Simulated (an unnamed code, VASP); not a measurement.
**Cross-check of Te2Pd (Merenskyite) between VASP and the unnamed code**

Wanted: the spread between two codes on one cell, functional and k mesh.

Program: the unnamed code. Level of theory: plane waves, with VASP 6.6.1 beside it; single point at PBEsol and single point at PBEsol with D3(BJ). Results are calculated unless marked as measured.

The database entry behind the starting cell has ideal inner coordinates that were not refined, so it need not match the best structure at ambient conditions.

## Step 1: The structure

Symmetry: P-3m1, No. 164, trigonal system. Conventional cell: a = 4.037 Å, b = 4.037 Å, c = 5.126 Å, α = 90.00°, β = 90.00°, γ = 120.00°. Nearest to Te lie 3 Pd at 2.66 Å. Nearest to Pd lie 6 Te at 2.66 Å. Farther neighbours and most contacts between anions are not listed.

Coordinates:

```xyz
3
Lattice="4.0365 0.0000 0.0000 -2.0183 3.4957 0.0000 0.0000 0.0000 5.1262" Properties=species:S:1:pos:R:3 pbc="T T T"
Te    2.0183    1.1652    3.8446
Te    0.0000    2.3305    1.2815
Pd    0.0000    0.0000    0.0000
```

## Step 2: VASP: single point, PBEsol

With cell and atoms fixed, the geometry can't cause a difference; cores, projectors, grids and the points listed under the comparison can.

Lines of VASP's logs that name or quote its potential files are left out.

INCAR reads:

```
SYSTEM = Te2Pd
PREC = Accurate
ENCUT = 400
EDIFF = 1E-05
NELM = 100
ISMEAR = 0
SIGMA = 0.05
LREAL = .FALSE.
ALGO = Normal
GGA = PS
NBANDS = 17
LORBIT = 11
LWAVE = .FALSE.
LCHARG = .FALSE.
KPAR = 2
```

POSCAR reads:

```
Te2Pd
1.0
    4.0365000000      0.0000000000      0.0000000000
   -2.0182500000      3.4957115424      0.0000000000
    0.0000000000      0.0000000000      5.1262000000
Te Pd
2 1
Direct
    0.6666666667      0.3333333333      0.7500000000
    0.3333333333      0.6666666667      0.2500000000
    0.0000000000      0.0000000000      0.0000000000
```

KPOINTS reads:

```
Automatic mesh
0
Gamma
6 6 4
0 0 0
```

PAW data sets: Te and Pd (PBE family, release 64).

On the command line:

```bash
> mpirun -np 2 vasp_std
```

Numbers of over 12 decimals in the logs are rounded to 6 here.

Log:

```text
[banner, memory and clock lines left out]
running    2 mpi-ranks, on    1 nodes
 distrk:  each k-point on    1 cores,    2 groups
 distr:  one band on    1 cores,    1 groups

 POSCAR found type information on POSCAR TePd
 POSCAR found :  2 types and       3 ions
|                                                                             |
|               ----> ADVICE to this user running VASP <----                  |
|                                                                             |
|     You enforced a specific xc type in the INCAR file but a different       |
|     [... a line on the potential file left out ...]
|     I HOPE YOU KNOW WHAT YOU ARE DOING!                                     |
|                                                                             |

 LDA part: xc-table for (Slater+PW92), standard interpolation
 POSCAR, INCAR and KPOINTS ok, starting setup
 FFT: planning ... GRIDC
 FFT: planning ... GRID_SOFT
 FFT: planning ... GRID
 WAVECAR not read
 entering main loop
       N       E                     dE             d eps       ncg     rms          rms(c)
DAV:   1     0.911229777317E+02    0.91123E+02   -0.79788E+03   816   0.890E+02
DAV:   2    -0.105537470812E+02   -0.10168E+03   -0.98925E+02   996   0.187E+02
DAV:   3    -0.143532840529E+02   -0.37995E+01   -0.37694E+01  1023   0.377E+01
DAV:   4    -0.144037264394E+02   -0.50442E-01   -0.50429E-01  1071   0.449E+00
DAV:   5    -0.144047262436E+02   -0.99980E-03   -0.99980E-03  1044   0.546E-01    0.126E+01
DAV:   6    -0.142192074025E+02    0.18552E+00   -0.20479E+00   841   0.144E+01    0.797E+00
DAV:   7    -0.141019676457E+02    0.11724E+00   -0.72068E-01   836   0.991E+00    0.396E+00
DAV:   8    -0.140630596705E+02    0.38908E-01   -0.11717E-01   863   0.330E+00    0.859E-01
DAV:   9    -0.140621660828E+02    0.89359E-03   -0.58238E-03   946   0.608E-01    0.517E-01
DAV:  10    -0.140619344238E+02    0.23166E-03   -0.12790E-03   882   0.225E-01    0.766E-02
DAV:  11    -0.140619040567E+02    0.30367E-04   -0.22710E-04   872   0.105E-01    0.275E-02
DAV:  12    -0.140619048458E+02   -0.78909E-06   -0.12626E-05   449   0.258E-02
   1 F= -.14061905E+02 E0= -.14061111E+02  d E =-.158776E-02
```

Hardware: 2 MPI ranks of AMD EPYC 7R43 (Zen 3), shared host.

OUTCAR, selected parts (step 2):

```text
ion  position               nearest neighbor table
   1  0.667  0.333  0.750-   3 2.66   3 2.66   3 2.66   2 3.46   2 3.46   2 3.46   2 3.46   2 3.46
                             2 3.46
   2  0.333  0.667  0.250-   3 2.66   3 2.66   3 2.66   1 3.46   1 3.46   1 3.46   1 3.46   1 3.46
                             1 3.46
   3  0.000  0.000  0.000-   1 2.66   2 2.66   1 2.66   2 2.66   1 2.66   2 2.66

  LATTYP: Found a hexagonal cell.
 ALAT       =     4.0365000000
 C/A-ratio  =     1.2699616004

 Subroutine GETGRP returns: Found 12 space group operations
 (whereof 12 operations were pure point group operations)

The static configuration has the point symmetry D_3d.

 Found     24 irreducible k-points:

   k-points           NKPTS =     24   k-points in BZ     NKDIM =     24   number of bands    NBANDS=     17

   dimension x,y,z NGX =    28 NGY =   28 NGZ =   36
   dimension x,y,z NGXF=    56 NGYF=   56 NGZF=   72

   ENCUT  =  400.0 eV  29.40 Ry    5.42 a.u.   6.58  6.58  8.36*2*pi/ulx,y,z

   NELECT =      22.0000    total number of electrons

 k-points in reciprocal lattice and weights: Automatic mesh
   0.00000000  0.00000000  0.00000000       0.007
   0.16666667 -0.00000000  0.00000000       0.042
   0.33333333 -0.00000000  0.00000000       0.042
   0.50000000  0.00000000  0.00000000       0.021
   0.16666667  0.16666667  0.00000000       0.042
   0.33333333  0.16666667  0.00000000       0.083
   0.33333333  0.33333333  0.00000000       0.014
   0.00000000  0.00000000  0.25000000       0.014
   0.16666667 -0.00000000  0.25000000       0.042
[...]
0.33333333  0.16666667  0.50000000       0.083
   0.33333333  0.33333333  0.50000000       0.014

 average (electrostatic) potential at core
       1 -86.4992       2 -86.4992       3 -73.0711

 E-fermi :   8.3966

 k-point     1 :       0.0000    0.0000    0.0000
  band No.  band energies     occupation
    ...
      6       4.6563      2.00000
      7       4.6563      2.00000
      8       5.9363      2.00000
      9       8.1139      2.00000
     10       8.1139      2.00000
     11       9.1732      0.00000
     12       9.1732      0.00000
     13      10.0710      0.00000
     14      11.2418      0.00000
     15      13.4683      0.00000
    ...

 k-point     2 :       0.1667   -0.0000    0.0000
  band No.  band energies     occupation
    ...
      7       4.5567      2.00000
      8       5.7121      2.00000
      9       6.5398      2.00000
     10       7.1907      2.00000
     11       8.3455      1.85159
     12       9.8625      0.00000
     13       9.9855      0.00000
     14      12.4152      0.00000
     15      13.8420      0.00000
     16      15.0951      0.00000
    ...

 k-point     3 :       0.3333   -0.0000    0.0000
  band No.  band energies     occupation
    ...
      7       4.4804      2.00000
      8       5.1567      2.00000
      9       5.7370      2.00000
     10       5.9505      2.00000
     11       6.8294      2.00000
     12       9.1208      0.00000
     13      10.4938      0.00000
     14      12.0999      0.00000
     15      14.6554      0.00000
     16      14.8197      0.00000
    ...

  Total        1.0924621      1.0924621      0.8020406      0.0000000     -0.0000000      0.0000000
  in kB       24.1980772     24.1980772     17.7652306      0.0000000     -0.0000000      0.0000000
  external PRESSURE =      22.0537950 kB  Pullay stress =       0.0000000 kB

  energy-cutoff  :      400.00
  volume of cell :       72.33
      direct lattice vectors                 reciprocal lattice vectors
     4.036500000  0.000000000  0.000000000     0.247739378  0.143032397  0.000000000
    -2.018250000  3.495711542  0.000000000     0.000000000  0.286064793  0.000000000
     0.000000000  0.000000000  5.126200000     0.000000000  0.000000000  0.195076275

 POSITION                                       TOTAL-FORCE (eV/Angst)
 -----------------------------------------------------------------------------------
      2.01825      1.16524      3.84465        -0.000000      0.000000     -0.755916
     -0.00000      2.33047      1.28155         0.000000      0.000000      0.755916
      0.00000      0.00000      0.00000        -0.000000      0.000000      0.000000
 -----------------------------------------------------------------------------------
    total drift:                               -0.000000     -0.000000     -0.000000

  FREE ENERGIE OF THE ION-ELECTRON SYSTEM (eV)
  ---------------------------------------------------
  free  energy   TOTEN  =       -14.0619048458 eV

  energy  without entropy=      -14.0603170817  energy(sigma->0) =      -14.06111096

 total charge
# of ion       s       p       d       tot
------------------------------------------
    1        1.405   1.854   0.065   3.324
    2        1.405   1.854   0.065   3.324
    3        0.494   0.629   8.542   9.665
--------------------------------------------------
tot          3.304   4.338   8.672  16.313

[... 3 further parts left out ...]
```

The run ends at a pressure of 2.21 GPa, with forces up to 0.76 eV/Å.

## Step 3: unnamed code: single point, PBEsol

The unnamed code runs on its default PAW (the set named soft_2) files.

The same cell, functional, mesh and smearing now go to the unnamed code, which takes its cutoff from its data sets.

input.yaml reads:

```yaml
crystal:
  lattice:
    - [4.0365, 0.0, 0.0]
    - [-2.01825, 3.4957115424, 0.0]
    - [0.0, 0.0, 5.1262]
  atoms:
    - { symbol: Te, position: [0.6666666667, 0.3333333333, 0.75] }
    - { symbol: Te, position: [0.3333333333, 0.6666666667, 0.25] }
    - { symbol: Pd, position: [0.0, 0.0, 0.0] }
hamiltonian:
  xc: pbesol
  pseudopotentials: { kind: paw }
kpoints:
  mp_grid: { grid: [6, 6, 4] }
scf:
  occupations: { method: gaussian, width: 0.05 }
  n_extra_bands: 4
output:
  forces: true
  stress: true
  eigenvalues: true
```

On the command line:

```bash
> dft run input.yaml --threads 2 --pin off --max-ram 4608MiB --backend cpu --events-out ev --progress --plain --runs-dir out
```

Log:

```text
scf.n_extra_bands = 4 over 25 filled bands (N_el = 50.0): the run solves 29 bands
Engine: dft, x86_64-unknown-linux-gnu
Pseudopotentials: kind: paw
Pseudopotential: Te, paw, valence charge 16, recommended cutoff 420 eV (normal), Te.paw
Pseudopotential: Pd, paw, valence charge 18, recommended cutoff 420 eV (normal), Pd.paw
Functional definition: PBEsol
  exchange = pbesol_x
  correlation = pbesol_c
Crystal: 3 atoms, lattice volume = 72.333 Å³
Basis set: ecut = 420 eV, 1409 PW (Γ), exchange–correlation on 54×54×72 points (8 copies of the dense FFT grid, shifted against one another)
Bands: 29, of which v1, the nominal top of the filled ones, is band 25 counted from 1 (24 counted from 0)
Symmetry: 12 space group operations
Space group: P-3m1 (ITA 164), of the structure as read, at distance tolerance 4.2e-5 Å
k-points: 24 of 144
Non-local potential: Te, projectors of the file, l = 0: 2, l = 1: 2, l = 2: 2, l = 3: 2
Non-local potential: Pd, projectors of the file, l = 0: 2, l = 1: 2, l = 2: 2, l = 3: 1
PAW form: soft (Blöchl's): semilocal exchange-correlation on the pseudo side does not see the compensation charge
PAW frozen core: Te, regenerated for the run's functional, and the local potential with it (the file was generated under x = pbe(κ = 0.804, μ = 0.219515), c = pbe(β = 0.066725))
PAW frozen core: Pd, regenerated for the run's functional, and the local potential with it (the file was generated under x = pbe(κ = 0.804, μ = 0.219515), c = pbe(β = 0.066725))
PAW one-centre angular grid: Te, 590 points (default); XC on 64 Gauss nodes
PAW one-centre angular grid: Pd, 590 points (default); XC on 64 Gauss nodes
Initial density: superposition of atomic densities (neutral atoms: chi_scale 0, normalization atom), corrected by the library's trained network
Initial wavefunctions: pseudopotential atomic-orbital guess
Functional: x = pbesol(κ = 0.804, μ = 0.123457), c = pbesol(β = 0.046)
SCF iter   1: F=—  HF=-20710.721762 eV  |F-HF|=—  |Δ(HF+E_count)|=         —  Δρ=7.14e-3  dr2=4.64e-2  ethr=1.77e-3  ⟨swp⟩=6.3  Hψ=3002  notcnv=0
preconditioner: auto → LDOS  [insulator: Δε(μ)=0.092 eV  Ē_g=8.199 eV  σ=0.050 eV  W_gap=0.80  n_scr=22 (ndim 8)  ℏωp=20.5 eV  f_vac=0.014  D(μ)=1.51/eV (n_scr^D=8)  ε∞_Penn≈7.2  β→1.0]
SCF iter   2: F=—  HF=-20710.717441 eV  |F-HF|=—  |Δ(HF+E_count)|=   4.32e-3  Δρ=4.12e-3  dr2=9.75e-3  ethr=9.27e-5  ⟨swp⟩=2.0  Hψ=1556  notcnv=0  defer=3
SCF iter   3: F=—  HF=-20710.714361 eV  |F-HF|=—  |Δ(HF+E_count)|=   3.08e-3  Δρ=8.48e-4  dr2=5.00e-4  ethr=1.95e-5  ⟨swp⟩=2.2  Hψ=1363  notcnv=0  defer=3
SCF iter   4: F=—  HF=-20710.714276 eV  |F-HF|=—  |Δ(HF+E_count)|=   8.51e-5  Δρ=2.04e-4  dr2=4.91e-5  ethr=1.00e-6  ⟨swp⟩=2.0  Hψ=1196  notcnv=0  defer=3
SCF iter   5: F=—  HF=-20710.714270 eV  |F-HF|=—  |Δ(HF+E_count)|=   6.35e-6  Δρ=5.49e-5  dr2=1.73e-6  ethr=9.82e-8  ⟨swp⟩=2.0  Hψ=1196  notcnv=0  defer=3
SCF iter   6: F=-20710.714271 eV  HF=-20710.714271 eV  |F-HF|=1.82e-8  |Δ(HF+E_count)|=   8.71e-7  Δρ=1.03e-5  dr2=6.14e-8  ethr=2.00e-10  ⟨swp⟩=5.1  Hψ=3190  notcnv=0
SCF 1 converged in 6 iterations: F = -20710.714271 eV  dr2 = 6.14e-8
  greatest PAW one-centre occupation: 0.999 electrons in one spin orbital (limit 2), on the Pd atom at site 2 (counted from 0), in its partial waves of l = 0
SCF converged after 6 iterations
Free energy (F): -20710.714271 eV
Harris-Foulkes:  -20710.714271 eV  (|F-HF|=1.82e-8)
Internal energy: -20710.712677 eV  (E = F + TS)
E sigma→0 (E₀):  -20710.713474 eV
Entropy (-TS):   -0.001594 eV (-0.531 meV/atom)
Fermi energy:    13.073929 eV
--- Per-component energies (eV) ---
  E_band       = -685.853732
  E_kinetic    = 878.341059
  E_local      = -4855.715600  (includes V_loc(G=0)·N_el)
  E_nonlocal   = -397.109878
  E_hartree    = 2600.662738
  E_xc         = -416.427569
  E_vxc        = -422.203752  (∫ρ·V_xc dr)
  E_paw        = -12854.534333  (= ΣΔE_a)
  E_vpaw       = -1090.498998  (= ΣTr[D̂ρ^β])
  E_aug_tail   = -0.000129  (compensation charges beyond the density's cutoff)
  E_ewald      = -5666.981118
  E_core_change = 1.052154  (= ΣΔE_core)
  E_smearing   = -0.001594  (= −TS)
  E_closure    = -0.000000  (closes the sum)
  Σ components = -20710.714271   (vs F -20710.714271, Δ=0.00e0)
--- Forces (eV/Å), atoms counted from 1 ---
  atom   1  Te    -0.00000000     0.00000000    -0.74383828
  atom   2  Te     0.00000000     0.00000000     0.74383828
  atom   3  Pd     0.00000000     0.00000000     0.00000000
  max |Σ_I F_I| component: 1.05e-30 eV/Å
--- Stress (GPa, compression-positive) ---
        2.530096      -0.000000      -0.000000
        0.000000       2.530096       0.000000
       -0.000000       0.000000       1.875152
  P = ⅓ Tr σ = 2.3118 GPa (23.118 kbar)
--- Band table (eV; the first three rows and the last of 24) ---
  k-point 0: bands = [... 21 lower, 10.6051, 12.7865, 12.7865, 13.8465, 13.8465, 14.7506, 15.9201, 18.1412]
  k-point 1: bands = [... 21 lower, 10.7035, 12.4076, 12.4076, 13.5433, 14.3852, 14.3852, 16.4437, 18.7791]
  k-point 2: bands = [... 21 lower, 11.0813, 12.0973, 12.1449, 12.1449, 14.8620, 14.8620, 17.4924, 18.3343]
  k-point 23: bands = [... 21 lower, 9.2535, 9.5766, 10.2684, 10.2684, 15.4311, 15.4311, 20.1391, 20.2246]
```

It took 0.81 s on 2 threads of Intel Xeon 6975P-C (Granite Rapids), shared host; peak memory 0.42 GiB.

The column dr2 measures how far the density is from self-consistency, as an energy; F and HF (Harris–Foulkes) agree once it is small.

The run ends at a pressure of 2.31 GPa, with forces up to 0.74 eV/Å.

## Step 4: Side by side

Known differences besides the potentials themselves: the data sets hold 50 valence electrons in the unnamed code (default PAW (the set named soft_2) files) and 22 in VASP; the cutoff is 420 eV in the unnamed code and 400 eV in VASP; the unnamed code makes its cores anew for this functional, VASP keeps those of its PBE data sets; VASP leaves aspherical gradient terms in its spheres out (LASPH is not set), the unnamed code keeps them. Total energies have different zeros and are not compared.

Compared:

```
      quantity  unnamed  VASP  difference
pressure (GPa)    2.31  2.21       +0.11
```

Forces (eV/Å; atoms numbered as in POSCAR):

```
atom       unnamed x, y, z          VASP x, y, z
 Te1  0.000, 0.000, -0.744  0.000, 0.000, -0.756
 Te2   0.000, 0.000, 0.744   0.000, 0.000, 0.756
 Pd3   0.000, 0.000, 0.000   0.000, 0.000, 0.000
```

The forces differ by 5.7 meV/Å r.m.s., which is 1.6 % of the r.m.s. force of 0.36 eV/Å (both taken over all components). The unnamed code's pressure holds a Pulay correction of 0.04 GPa; VASP's holds none.

(Part 1 of 2 ends here.)

[Lines on the potential files, build, host, timing and source positions are cut from VASP's logs without a mark.]

[Logs are printed without paths, hosts, clocks, repeated set-up lines and the standing remarks that a program may print on its own settings, such as how far it seeks lower states.]

[Hosts, paths, dates, database ids (printed as entryN), source tags and the programs' standing remarks are cut or masked in the printed files.]
